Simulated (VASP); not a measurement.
# Cu3Pd (Pm-3m) in VASP: further runs

Runs on Cu3Pd. Level: r2SCAN. Tasks: single point, relaxation of cell and atoms.

Program: VASP 6.6.1. These are calculated values, not measurements. Logs are shortened: lines on timing, memory, paths and dates and some standing lists are left out, and cuts for length are marked.

## Step 1: The cell of the first run

It takes space group Pm-3m (No. 221, cubic). Conventional cell: a = 3.748 Å, b = 3.748 Å, c = 3.748 Å, α = 90.00°, β = 90.00°, γ = 90.00°. Within 3.5 Å of Cu (site symmetry 4/mmm) lie 8 Cu at 2.65 Å and 4 Pd at 2.65 Å. Within 3.5 Å of Pd (site symmetry m-3m) lie 12 Cu at 2.65 Å.

## Step 2: Single point, r2SCAN

Contents of POSCAR:

```
Cu3Pd
1.0
    3.7478673700      0.0000000000      0.0000000000
    0.0000000000      3.7478673700      0.0000000000
    0.0000000000      0.0000000000      3.7478673700
Cu Pd
3 1
Direct
    0.0000000000      0.5000000000      0.5000000000
    0.5000000000      0.0000000000      0.5000000000
    0.5000000000      0.5000000000      0.0000000000
    0.0000000000      0.0000000000      0.0000000000
```

Contents of INCAR.step1:

```
ALGO = Normal
EDIFF = 1E-4
ENCUT = 520
GGA = PE
ISMEAR = -1
LASPH = T
LCHARG = F
LREAL = F
LWAVE = T
NBANDS = 30
NELM = 60
PREC = Accurate
SIGMA = 0.1
```

Contents of INCAR.step2:

```
ALGO = Normal
EDIFF = 1E-6
ENCUT = 520
ISIF = 2
ISMEAR = -1
ISTART = 1
LASPH = T
LCHARG = T
LELF = T
LMIXTAU = T
LREAL = F
LVHAR = T
LWAVE = F
METAGGA = R2SCAN
NBANDS = 30
NELM = 60
PREC = Accurate
SIGMA = 0.1
```

Contents of KPOINTS:

```
k-points
0
Gamma
  9 9 9
```

Potentials or basis: VASP PAW PBE potentials, release 64 (Cu, Pd).

Started as:

```bash
> cat potpaw_PBE.64/Cu/POTCAR potpaw_PBE.64/Pd/POTCAR > POTCAR
> cp INCAR.step1 INCAR
> mpirun -np 1 vasp_std > vasp.out
> cp INCAR.step2 INCAR
> mpirun -np 1 vasp_std > vasp.out
```

OUTCAR:

```text
EDIFF = 1E-6
   ENCUT = 520
   ISIF = 2
   ISMEAR = -1
   ISTART = 1
   LASPH = T
   LREAL = F
   METAGGA = R2SCAN
   NELM = 60
   PREC = Accurate

 ion  position               nearest neighbor table
   1  0.000  0.500  0.500-   2 2.65   3 2.65   4 2.65   3 2.65   4 2.65   2 2.65   4 2.65   4 2.65
                             2 2.65   3 2.65   3 2.65   2 2.65
   2  0.500  0.000  0.500-   1 2.65   3 2.65   4 2.65   3 2.65   4 2.65   1 2.65   3 2.65   3 2.65
                             1 2.65   4 2.65   4 2.65   1 2.65
   3  0.500  0.500  0.000-   1 2.65   2 2.65   4 2.65   1 2.65   2 2.65   2 2.65   4 2.65   2 2.65
                             1 2.65   4 2.65   1 2.65   4 2.65
   4  0.000  0.000  0.000-   1 2.65   2 2.65   3 2.65   1 2.65   2 2.65   1 2.65   3 2.65   1 2.65
                             2 2.65   3 2.65   2 2.65   3 2.65

  LATTYP: Found a simple cubic cell.
 ALAT       =     3.7478673700

  Lattice vectors:

 A1 = (   3.7478673700,   0.0000000000,   0.0000000000)
 A2 = (   0.0000000000,   3.7478673700,   0.0000000000)
 A3 = (   0.0000000000,   0.0000000000,   3.7478673700)

Analysis of symmetry for initial positions (statically):
=====================================================================
 Subroutine PRICEL returns:
 Original cell was already a primitive cell.

 Routine SETGRP: Setting up the symmetry group for a
 simple cubic supercell.

 Subroutine GETGRP returns: Found 48 space group operations
 (whereof 48 operations were pure point group operations)
 out of a pool of 48 trial point group operations.

The static configuration has the point symmetry O_h .

Analysis of symmetry for dynamics (positions and initial velocities):
=====================================================================
 Subroutine PRICEL returns:
 Original cell was already a primitive cell.

 Routine SETGRP: Setting up the symmetry group for a
 simple cubic supercell.

 Subroutine GETGRP returns: Found 48 space group operations
 (whereof 48 operations were pure point group operations)
 out of a pool of 48 trial point group operations.

The dynamic configuration has the point symmetry O_h .

 Subroutine INISYM returns: Found 48 space group operations
 (whereof 48 operations are pure point group operations),
 and found     1 'primitive' translations

----------------------------------------------------------------------------------------

                                     Primitive cell

  volume of cell :      52.6445
[... 93 lines left out ...]
   EDIFF  = 0.1E-05   stopping-criterion for ELM
   LREAL  =      F    real-space projection
   EDIFFG = 0.1E-04   stopping-criterion for IOM
   NSW    =      0    number of steps for IOM
   IBRION =     -1    ionic relax: 0-MD 1-quasi-New 2-CG
   NFREE  =      0    steps in history (QN), initial steepest desc. (CG)
   ISIF   =      2    stress and relaxation
   ISYM   =      2    0-nonsym 1-usesym 2-fastsym
   POTIM  = 0.5000    time-step for ionic-motion
   TEBEG  =    0.0;   TEEND  =   0.0 temperature during run
   PSTRESS=    0.0 pullay stress
   NELECT =      43.0000    total number of electrons
   NUPDOWN=      -1.0000    fix difference up-down
   EMIN   =  10.00;   EMAX   =-10.00  energy-range for DOS
   EFERMI =   0.00;   METHOD = LEGACY
   ISMEAR =    -1;   SIGMA  =   0.10  broadening in eV -4-tet -1-fermi 0-gaus
   EFERMI_NEDOS =   21; number of points for ismear=-14 and -15
   IALGO  =     38    algorithm
   IMIX   =      4    mixing-type and parameters
     AMIX     =   0.40;   BMIX     =  1.00
     AMIX_MAG =   1.60;   BMIX_MAG =  1.00
  volume/ion in A,a.u.               =      13.16        88.82
  Fermi-wavevector in a.u.,A,eV,Ry     =   1.530312  2.891871 31.862887  2.341856
  Thomas-Fermi vector in A             =   2.637813
   LORBIT       =      0    0 simple, 1 ext, 2 COOP (PROOUT), +10 PAW based schemes
   METAGGA = R2SCAN    functional components
   LHFCALC =     F    Hartree Fock is set to
   AEXX    =    0.0000 exact exchange contribution
   IVDW    =     0    specifies the selected vdW correction
   LEPSILON=     F    determine dielectric tensor
   LRPA    =     F    only Hartree local field effects (RPA)
 non-spin polarized calculation
  energy-cutoff  :      520.00
  volume of cell :       52.64
 maximum number of plane-waves:      1431
 NGX is ok and might be reduce to    28
   NGX = 13   NGY = 13   NGZ = 13

 number of electron      43.0000032 magnetization

 Free energy of the ion-electron system (eV)
  ---------------------------------------------------
  ext. energy  EPLUGINS =         0.00000000
  ---------------------------------------------------
  free energy    TOTEN  =       -55.79376903 eV

  energy without entropy =      -55.74935456  energy(sigma->0) =      -55.77156180

 E-fermi :   7.3195     XC(G=0): -13.4975

 val. band max:        7.1482150890   @ k =   0.4444   0.3333   0.2222
 cond. band min:       7.3268148530   @ k =   0.3333   0.2222   0.0000
 fundamental gap:      0.1785997639
 Fermi energy:         7.3194629361

 k-point     1 :       0.0000    0.0000    0.0000
  band No.  band energies     occupation
      1      -1.1634      2.00000
      2       2.3302      2.00000
      3       2.3302      2.00000
      4       3.0279      2.00000
      5       3.0279      2.00000
      6       3.0279      2.00000
[... 781 lines left out ...]
     29      19.5049      0.00000
     30      20.2877      0.00000

 [... further k-points ...]

------------------------ aborting loop because EDIFF is reached ----------------------------------------

  FORCE on cell =-STRESS in cart. coord.  units (eV):
  Direction    XX          YY          ZZ          XY          YZ          ZX
  --------------------------------------------------------------------------------------
  -------------------------------------------------------------------------------------
  Total       -2.6430486     -2.6430486     -2.6430486      0.0000000      0.0000000     -0.0000000
  in kB      -80.4383374    -80.4383374    -80.4383374      0.0000000      0.0000000     -0.0000000
  external PRESSURE =     -80.4383374 kB  Pullay stress =       0.0000000 kB

 VOLUME and BASIS-vectors are now :
 -----------------------------------------------------------------------------
  energy-cutoff  :      520.00
  volume of cell :       52.64
      direct lattice vectors                 reciprocal lattice vectors
     3.747867370  0.000000000  0.000000000     0.266818407  0.000000000  0.000000000
     0.000000000  3.747867370  0.000000000     0.000000000  0.266818407  0.000000000
     0.000000000  0.000000000  3.747867370     0.000000000  0.000000000  0.266818407

 POSITION                                       TOTAL-FORCE (eV/Angst)
 -----------------------------------------------------------------------------------
      0.00000      1.87393      1.87393         0.000000      0.000000      0.000000
      1.87393      0.00000      1.87393         0.000000      0.000000      0.000000
      1.87393      1.87393      0.00000         0.000000      0.000000      0.000000
      0.00000      0.00000      0.00000         0.000000      0.000000      0.000000
 -----------------------------------------------------------------------------------
    total drift:                                0.000000      0.000000      0.000000

  FREE ENERGIE OF THE ION-ELECTRON SYSTEM (eV)
  ---------------------------------------------------
  free  energy   TOTEN  =       -55.7937690288 eV

  energy  without entropy=      -55.7493545634  energy(sigma->0) =      -55.77156180
```

OUTCAR.step1:

```text
EDIFF = 1E-4
   ENCUT = 520
   GGA = PE
   ISMEAR = -1
   LASPH = T
[... 1023 lines left out ...]
      0.00000      1.87393      1.87393         0.000000      0.000000      0.000000
      1.87393      0.00000      1.87393         0.000000      0.000000      0.000000
      1.87393      1.87393      0.00000         0.000000      0.000000      0.000000
      0.00000      0.00000      0.00000         0.000000      0.000000      0.000000
 -----------------------------------------------------------------------------------
    total drift:                                0.000000      0.000000      0.000000

  FREE ENERGIE OF THE ION-ELECTRON SYSTEM (eV)
  ---------------------------------------------------
  free  energy   TOTEN  =       -16.8241619371 eV

  energy  without entropy=      -16.7757982843  energy(sigma->0) =      -16.79998011
```

It took 3.2 min on 1 thread of Intel Xeon Platinum 8375C at 2.90GHz (Ice Lake), shared host; peak memory 0.19 GiB.

Results:

```yaml
Free_energy: -55.7938 eV
Pressure: -8.0 GPa
Band_gap_on_the_k_mesh: zero (an odd number of electrons rules out a gap without spin polarisation)
```

Levels at points of the mesh, in eV from the Fermi level:
```tsv
k point	band 18	band 19	band 20	band 21	band 22	band 23	band 24	band 25
(0.00, 0.00, 0.00)	-0.94	-0.50	-0.50	-0.50	2.26	2.26	2.26	8.28
```

Caveat: the cell stands under tension; the PAW data sets were made with another functional, which shifts forces and pressure a little.

## Step 3: Relaxation of cell and atoms, r2SCAN

This run uses another cell than the first one, of 12.56 Å³/atom.

Contents of POSCAR:

```
Cu3Pd
1.0
    3.6900000000      0.0000000000      0.0000000000
    0.0000000000      3.6900000000      0.0000000000
    0.0000000000      0.0000000000      3.6900000000
Cu Pd
3 1
Direct
    0.0000000000      0.5000000000      0.5000000000
    0.5000000000      0.0000000000      0.5000000000
    0.5000000000      0.5000000000      0.0000000000
    0.0000000000      0.0000000000      0.0000000000
```

Contents of INCAR.step1:

```
  PREC = Accurate
  ENCUT = 600
  ISMEAR = -1
  SIGMA = 0.1
  LREAL = False
  LASPH = True
  NELM = 100
  GGA = PE
  ALGO = Normal
  EDIFF = 1E-4
  LWAVE = True
  LCHARG = False
```

Contents of INCAR.step2:

```
  PREC = Accurate
  ENCUT = 600
  EDIFF = 1E-7
  ISMEAR = -1
  SIGMA = 0.1
  LREAL = False
  LASPH = True
  NELM = 100
  ALGO = Normal
  ISIF = 3
  LWAVE = False
  LCHARG = False
  METAGGA = R2SCAN
  LMIXTAU = True
  IBRION = 2
  NSW = 80
  EDIFFG = -0.01
  ISTART = 1
```

Contents of KPOINTS:

```
regular mesh
0
Gamma
  9 9 9
```

Potentials or basis: VASP PAW PBE potentials, release 64 (Cu, Pd).

Started as:

```bash
> cat potpaw_PBE.64/Cu/POTCAR potpaw_PBE.64/Pd/POTCAR > POTCAR
> cp INCAR.step1 INCAR
> mpirun -np 1 vasp_std > vasp.out
> cp INCAR.step2 INCAR
> mpirun -np 1 vasp_std > vasp.out
```

It took 11 min on 1 thread of Intel Xeon Platinum 8375C at 2.90GHz (Ice Lake), shared host; peak memory 0.21 GiB.

Results (log left out):

- Free energy: -55.8675 eV
- Relaxed volume: 12.45 Å³/atom
- Relaxed cell: a = 3.680 Å, b = 3.680 Å, c = 3.680 Å, α = 90.00°, β = 90.00°, γ = 90.00°
- Space group after relaxing (to 0.1 Å): Pm-3m (No. 221)
- Energy gained by relaxing: 0.5 meV/atom
- Ionic steps: 3
- Pressure after relaxing: -0.1 GPa
- Band gap on the k mesh: zero (an odd number of electrons rules out a gap without spin polarisation)

The path:
| step | energy change (eV) | largest force (eV/Å) | pressure (GPa) | volume (Å³) |
| --- | --- | --- | --- | --- |
| 1 | 0.0000 | 0.0000 | -1.43 | 50.24 |
| 2 | -0.0004 | 0.0000 | 1.27 | 49.43 |
| 3 | -0.0019 | 0.0000 | -0.06 | 49.82 |

Final structure:
```
Cu Pd
1.0
     3.67951    0.00000    0.00000
     0.00000    3.67951    0.00000
     0.00000    0.00000    3.67951
Cu Pd
3 1
Direct
  0.00000 0.50000 0.50000
  0.50000 0.00000 0.50000
  0.50000 0.50000 0.00000
  0.00000 0.00000 0.00000
```

Levels at points of the mesh, in eV from the Fermi level:
```
           k point  band 17  band 18  band 19  band 20  band 21  band 22  band 23  band 24  band 25
(0.00, 0.00, 0.00)    -0.96    -0.96    -0.49    -0.49    -0.49     2.23     2.23     2.23     8.65
```

Caveat: the PAW data sets were made with another functional, which shifts forces and pressure a little.

The gap in the log of VASP goes by the Fermi energy; the results here count the filled bands.